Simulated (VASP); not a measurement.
**Cu: relaxation of the atoms with PBE**

Slab: Cu, a slab with vacuum.

```
Cu
1.0
     2.56662    0.00000    0.00000
     0.00000    2.56662    0.00000
     0.00000    0.00000   17.62975
Cu
3
Direct
  0.50000 0.50000 0.39706
  0.00000 0.00000 0.50000
  0.50000 0.50000 0.60294
```

* Program: VASP 6.6.1
* Task: relaxation of the atoms
* Functional: PBE
* Potentials or basis: VASP PAW PBE potentials, release 64 (Cu)
* Cutoff: 520 eV
* k mesh: 11 × 11 × 1
* Occupations: gaussian, width 0.1 eV
* Spin: no spin polarisation
* Dipole correction: yes
* Atoms held fixed (from 0): [0]
* Further INCAR settings: ALGO = Normal; EDIFF = 1e-07; IBRION = 2; EDIFFG = -0.03; NSW = 70

```yaml
Energy_gained_by_relaxing: 2.8 meV/atom
Ionic_steps: 7
```

The path:
| step | energy change (eV) | largest force on free atoms (eV/Å) | pressure (GPa) |
| --- | --- | --- | --- |
| 1 | 0.0000 | 0.1889 | -1.68 |
| 2 | -0.0016 | 0.1565 | -1.61 |
| 3 | -0.0044 | 0.1199 | -1.42 |
| 4 | -0.0015 | 0.3217 | -0.96 |
| 5 | -0.0047 | 0.1648 | -1.31 |
| 6 | -0.0063 | 0.1242 | -1.23 |
| 7 | -0.0085 | 0.0071 | -1.01 |

Final structure:
```
Cu
1.0
     2.56662    0.00000    0.00000
     0.00000    2.56662    0.00000
     0.00000    0.00000   17.62975
Cu
3
Direct
  0.50000 0.50000 0.39706
  0.00000 0.00000 0.49751
  0.50000 0.50000 0.59807
```

Levels at points of the mesh, in eV from the Fermi level:
| k point | band 15 | band 16 | band 17 | band 18 | band 19 | band 20 |
| --- | --- | --- | --- | --- | --- | --- |
| (0.00, 0.00, 0.00) | -1.39 | -1.39 | -1.38 | -0.86 | 1.26 | 4.19 |

Wall time 5.5 min on 1 thread of Intel Xeon 6975P-C, with other jobs on the host, peak memory 0.24 GiB.
